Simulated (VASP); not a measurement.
# LuPd (Pm-3m) in VASP: notebook, part 2 of 3

VASP 6.6.1. Earlier steps stand in the parts before.

## (3) Single point, LDA (13.94 Å³/atom)

Contents of INCAR:

```
PREC = Accurate ; ENCUT = 520
EDIFF = 1E-6 ; ISMEAR = -1
SIGMA = 0.05 ; LREAL = F
LASPH = T ; NELM = 80
ALGO = Normal ; ISIF = 2
LWAVE = F ; LCHARG = T
GGA = CA ; LELF = T
LVHAR = T ; NBANDS = 24
```

Contents of KPOINTS:

```
regular mesh
0
Gamma
  11 11 11
```

Contents of POSCAR:

```
LuPd
1.0
    3.0321921660      0.0000000000      0.0000000000
    0.0000000000      3.0321921660      0.0000000000
    0.0000000000      0.0000000000      3.0321921660
Lu Pd
1 1
Direct
    0.0000000000      0.0000000000      0.0000000000
    0.5000000000      0.5000000000      0.5000000000
```

Potentials or basis: VASP PAW PBE potentials, release 64 (Lu, Pd).

Launch:

```console
$ cat potpaw_PBE.64/Lu/POTCAR potpaw_PBE.64/Pd/POTCAR > POTCAR
$ mpirun -np 1 vasp_std > vasp.out
```

OUTCAR:

```text
PREC = Accurate
   ENCUT = 520
   EDIFF = 1E-6
   ISMEAR = -1
   LREAL = F
   LASPH = T
   NELM = 80
   ISIF = 2
   GGA = CA

 ion  position               nearest neighbor table
   1  0.000  0.000  0.000-   2 2.63   2 2.63   2 2.63   2 2.63   2 2.63   2 2.63   2 2.63   2 2.63

   2  0.500  0.500  0.500-   1 2.63   1 2.63   1 2.63   1 2.63   1 2.63   1 2.63   1 2.63   1 2.63

  LATTYP: Found a simple cubic cell.
 ALAT       =     3.0321921660

  Lattice vectors:

 A1 = (   3.0321921660,   0.0000000000,   0.0000000000)
 A2 = (   0.0000000000,   3.0321921660,   0.0000000000)
 A3 = (   0.0000000000,   0.0000000000,   3.0321921660)

Analysis of symmetry for initial positions (statically):
=====================================================================
 Subroutine PRICEL returns:
 Original cell was already a primitive cell.

 Routine SETGRP: Setting up the symmetry group for a
 simple cubic supercell.

 Subroutine GETGRP returns: Found 48 space group operations
 (whereof 48 operations were pure point group operations)
 out of a pool of 48 trial point group operations.

The static configuration has the point symmetry O_h .

Analysis of symmetry for dynamics (positions and initial velocities):
=====================================================================
 Subroutine PRICEL returns:
 Original cell was already a primitive cell.

 Routine SETGRP: Setting up the symmetry group for a
 simple cubic supercell.

 Subroutine GETGRP returns: Found 48 space group operations
 (whereof 48 operations were pure point group operations)
 out of a pool of 48 trial point group operations.

The dynamic configuration has the point symmetry O_h .

 Subroutine INISYM returns: Found 48 space group operations
 (whereof 48 operations are pure point group operations),
 and found     1 'primitive' translations

----------------------------------------------------------------------------------------

                                     Primitive cell

  volume of cell :      27.8785

  direct lattice vectors                    reciprocal lattice vectors
     3.032192166  0.000000000  0.000000000     0.329794401  0.000000000  0.000000000
     0.000000000  3.032192166  0.000000000     0.000000000  0.329794401  0.000000000
     0.000000000  0.000000000  3.032192166     0.000000000  0.000000000  0.329794401

  length of vectors
     3.032192166  3.032192166  3.032192166     0.329794401  0.329794401  0.329794401

  position of ions in fractional coordinates (direct lattice)
     0.000000000  0.000000000  0.000000000
     0.500000000  0.500000000  0.500000000

  ion indices of the primitive-cell ions
   primitive index   ion index
                 1           1
                 2           2

----------------------------------------------------------------------------------------

 KPOINTS: regular mesh

Automatic generation of k-mesh.
 Grid dimensions read from file:
 generate k-points for:   11   11   11

 Generating k-lattice:

  Cartesian coordinates                     Fractional coordinates (reciprocal lattice)
     0.029981309  0.000000000  0.000000000     0.090909091  0.000000000  0.000000000
     0.000000000  0.029981309  0.000000000     0.000000000  0.090909091  0.000000000
     0.000000000  0.000000000  0.029981309     0.000000000  0.000000000  0.090909091

  Length of vectors
     0.029981309  0.029981309  0.029981309

  Shift w.r.t. Gamma in fractional coordinates (k-lattice)
     0.000000000  0.000000000  0.000000000

 Subroutine IBZKPT returns following result:
 ===========================================

 Found     56 irreducible k-points:

 Following reciprocal coordinates:
            Coordinates               Weight
  0.000000  0.000000  0.000000      1.000000
  0.090909  0.000000  0.000000      6.000000
  0.181818  0.000000  0.000000      6.000000
  0.272727  0.000000  0.000000      6.000000
  0.363636  0.000000  0.000000      6.000000
  0.454545  0.000000  0.000000      6.000000
[... 16 lines left out ...]
  0.181818  0.090909  0.090909     24.000000
  0.272727  0.090909  0.090909     24.000000
 [... further k-points ...]
   k-points           NKPTS =     56   k-points in BZ     NKDIM =     56   number of bands    NBANDS=     24
   number of dos      NEDOS =    301   number of ions     NIONS =      2
   total plane-waves  NPLWV =  13824
   dimension x,y,z NGX =    24 NGY =   24 NGZ =   24
   dimension x,y,z NGXF=    48 NGYF=   48 NGZF=   48
   ions per type =               1   1
   NGX,Y,Z   is equivalent  to a cutoff of  13.16, 13.16, 13.16 a.u.
   NGXF,Y,Z  is equivalent  to a cutoff of  26.32, 26.32, 26.32 a.u.
 SYSTEM =  unknown system
   PREC   = accura    normal or accurate (medium, high low for compatibility)
   ISTART =      0    job   : 0-new  1-cont  2-samecut
   ICHARG =      2    charge: 1-file 2-atom 10-const
   ISPIN  =      1    spin polarized calculation?
   LNONCOLLINEAR =      F non collinear calculations
   LSORBIT =      F    spin-orbit coupling
   LASPH  =      T    aspherical Exc in radial PAW
   ENCUT  =  520.0 eV  38.22 Ry    6.18 a.u.   5.64  5.64  5.64*2*pi/ulx,y,z
   NELM   =     80;   NELMIN=  2; NELMDL= -5     # of ELM steps
   EDIFF  = 0.1E-05   stopping-criterion for ELM
   LREAL  =      F    real-space projection
   EDIFFG = 0.1E-04   stopping-criterion for IOM
   NSW    =      0    number of steps for IOM
   IBRION =     -1    ionic relax: 0-MD 1-quasi-New 2-CG
   NFREE  =      0    steps in history (QN), initial steepest desc. (CG)
   ISIF   =      2    stress and relaxation
   ISYM   =      2    0-nonsym 1-usesym 2-fastsym
   POTIM  = 0.5000    time-step for ionic-motion
   TEBEG  =    0.0;   TEEND  =   0.0 temperature during run
   PSTRESS=    0.0 pullay stress
   NELECT =      35.0000    total number of electrons
   NUPDOWN=      -1.0000    fix difference up-down
   EMIN   =  10.00;   EMAX   =-10.00  energy-range for DOS
   EFERMI =   0.00;   METHOD = LEGACY
   ISMEAR =    -1;   SIGMA  =   0.05  broadening in eV -4-tet -1-fermi 0-gaus
   EFERMI_NEDOS =   21; number of points for ismear=-14 and -15
   IALGO  =     38    algorithm
   IMIX   =      4    mixing-type and parameters
     AMIX     =   0.40;   BMIX     =  1.00
     AMIX_MAG =   1.60;   BMIX_MAG =  1.00
  volume/ion in A,a.u.               =      13.94        94.07
  Fermi-wavevector in a.u.,A,eV,Ry     =   1.766068  3.337385 42.436526  3.118997
  Thomas-Fermi vector in A             =   2.833724
   LORBIT       =      0    0 simple, 1 ext, 2 COOP (PROOUT), +10 PAW based schemes
   GGA     = CA    functional components
   LHFCALC =     F    Hartree Fock is set to
   AEXX    =    0.0000 exact exchange contribution
   IVDW    =     0    specifies the selected vdW correction
   LEPSILON=     F    determine dielectric tensor
   LRPA    =     F    only Hartree local field effects (RPA)
 non-spin polarized calculation
  energy-cutoff  :      520.00
  volume of cell :       27.88
 maximum number of plane-waves:       763
 NGX is ok and might be reduce to    24
   NGX = 11   NGY = 11   NGZ = 11

 number of electron      35.0000007 magnetization

 Free energy of the ion-electron system (eV)
  ---------------------------------------------------
  ext. energy  EPLUGINS =         0.00000000
  ---------------------------------------------------
  free energy    TOTEN  =       -11.86713176 eV

  energy without entropy =      -11.86285823  energy(sigma->0) =      -11.86499499

 E-fermi :   9.4636     XC(G=0): -14.6146

 val. band max:        9.3226264432   @ k =   0.4545   0.0000   0.0000
 cond. band min:       9.4992479529   @ k =   0.4545   0.3636   0.2727
 fundamental gap:      0.1766215097
 Fermi energy:         9.4635881252

 k-point     1 :       0.0000    0.0000    0.0000
  band No.  band energies     occupation
      1     -46.2353      2.00000
      2     -16.8819      2.00000
      3     -16.8819      2.00000
      4     -16.8819      2.00000
      5       0.5638      2.00000
      6       2.0853      2.00000
[... 16 lines left out ...]
     23      19.2193      0.00000
     24      19.2193      0.00000
[... 598 lines left out ...]
      2     -17.5085      2.00000
      3     -16.9351      2.00000
      4     -16.9316      2.00000
      5       2.6378      2.00000
      6       2.7136      2.00000
[... 16 lines left out ...]
     23      18.2770      0.00000
     24      23.3089      0.00000

 [... further k-points ...]

------------------------ aborting loop because EDIFF is reached ----------------------------------------

  FORCE on cell =-STRESS in cart. coord.  units (eV):
  Direction    XX          YY          ZZ          XY          YZ          ZX
  --------------------------------------------------------------------------------------
  -------------------------------------------------------------------------------------
  Total       12.3509518     12.3509518     12.3509518     -0.0000000      0.0000000     -0.0000000
  in kB      709.8079279    709.8079279    709.8079279     -0.0000000      0.0000000     -0.0000000
  external PRESSURE =     709.8079279 kB  Pullay stress =       0.0000000 kB

 VOLUME and BASIS-vectors are now :
 -----------------------------------------------------------------------------
  energy-cutoff  :      520.00
  volume of cell :       27.88
      direct lattice vectors                 reciprocal lattice vectors
     3.032192166  0.000000000  0.000000000     0.329794401  0.000000000  0.000000000
     0.000000000  3.032192166  0.000000000     0.000000000  0.329794401  0.000000000
     0.000000000  0.000000000  3.032192166     0.000000000  0.000000000  0.329794401

 POSITION                                       TOTAL-FORCE (eV/Angst)
 -----------------------------------------------------------------------------------
      0.00000      0.00000      0.00000         0.000000      0.000000      0.000000
      1.51610      1.51610      1.51610         0.000000      0.000000      0.000000
 -----------------------------------------------------------------------------------
    total drift:                                0.000000      0.000000      0.000000

  FREE ENERGIE OF THE ION-ELECTRON SYSTEM (eV)
  ---------------------------------------------------
  free  energy   TOTEN  =       -11.8671317581 eV

  energy  without entropy=      -11.8628582252  energy(sigma->0) =      -11.86499499
```

OSZICAR:

```text
N       E                     dE             d eps       ncg     rms          rms(c)
DAV:   1     0.168092319424E+03    0.16809E+03   -0.14450E+04  3536   0.489E+03
DAV:   2    -0.956436122833E+00   -0.16905E+03   -0.16075E+03  3104   0.517E+02
DAV:   3    -0.125898628867E+02   -0.11633E+02   -0.11457E+02  3088   0.937E+01
DAV:   4    -0.129790855694E+02   -0.38922E+00   -0.38845E+00  3624   0.157E+01
DAV:   5    -0.129898529088E+02   -0.10767E-01   -0.10766E-01  3504   0.257E+00    0.139E+01
DAV:   6    -0.120829164414E+02    0.90694E+00   -0.38942E+00  3568   0.253E+01    0.439E+00
DAV:   7    -0.119046806353E+02    0.17824E+00   -0.49249E-01  4416   0.332E+01    0.324E+00
DAV:   8    -0.118708921789E+02    0.33788E-01   -0.74067E-02  4376   0.749E+00    0.122E+00
DAV:   9    -0.118669207832E+02    0.39714E-02   -0.13519E-02  4520   0.284E+00    0.233E-01
DAV:  10    -0.118671642066E+02   -0.24342E-03   -0.18312E-03  3592   0.612E-01    0.515E-02
DAV:  11    -0.118671322421E+02    0.31965E-04   -0.10671E-04  4312   0.414E-01    0.984E-03
DAV:  12    -0.118671318984E+02    0.34369E-06   -0.12541E-05  3752   0.283E-02    0.664E-03
DAV:  13    -0.118671317581E+02    0.14031E-06   -0.74837E-07  2200   0.377E-02
   1 F= -.11867132E+02 E0= -.11864995E+02  d E =-.427353E-02
```

stdout:

```text
POSCAR found type information on POSCAR LuPd
 POSCAR found :  2 types and       2 ions
 scaLAPACK will be used
 -----------------------------------------------------------------------------
|                                                                             |
|                                                                             |
|     You enforced a specific xc type in the INCAR file but a different       |
|     I HOPE YOU KNOW WHAT YOU ARE DOING!                                     |
|                                                                             |
 -----------------------------------------------------------------------------

 LDA part: xc-table for (Slater(with rela. corr.)+CA(PZ))
 , standard interpolation
 POSCAR, INCAR and KPOINTS ok, starting setup
 FFT: planning ... GRIDC
 FFT: planning ... GRID_SOFT
 FFT: planning ... GRID
 WAVECAR not read
 entering main loop
```

Run time: 22 s. Hardware: 1 thread of Intel Xeon Platinum 8259CL at 2.50GHz (Skylake/Cascade Lake), shared host; peak memory 0.16 GiB.

Results:

| Item | Value |
| --- | --- |
| Free energy | -11.8671 eV |
| Pressure | 71.0 GPa |
| Band gap on the k mesh | zero (an odd number of electrons rules out a gap without spin polarisation) |

Levels at points of the mesh, in eV from the Fermi level:
```csv
k point,band 13,band 14,band 15,band 16,band 17,band 18,band 19,band 20,band 21,band 22
"(0.00, 0.00, 0.00)",-4.82,-4.78,-4.36,-4.36,-4.36,1.71,1.71,7.65,7.65,7.65
```

Caveat: the cell stands under pressure; the PAW data sets were made with another functional, which shifts forces and pressure a little; spin-orbit coupling is left out, which moves the levels of the heavy elements.

(Part 2 of 3 ends here.)

The gap in the log of VASP goes by the Fermi energy; the results here count the filled bands.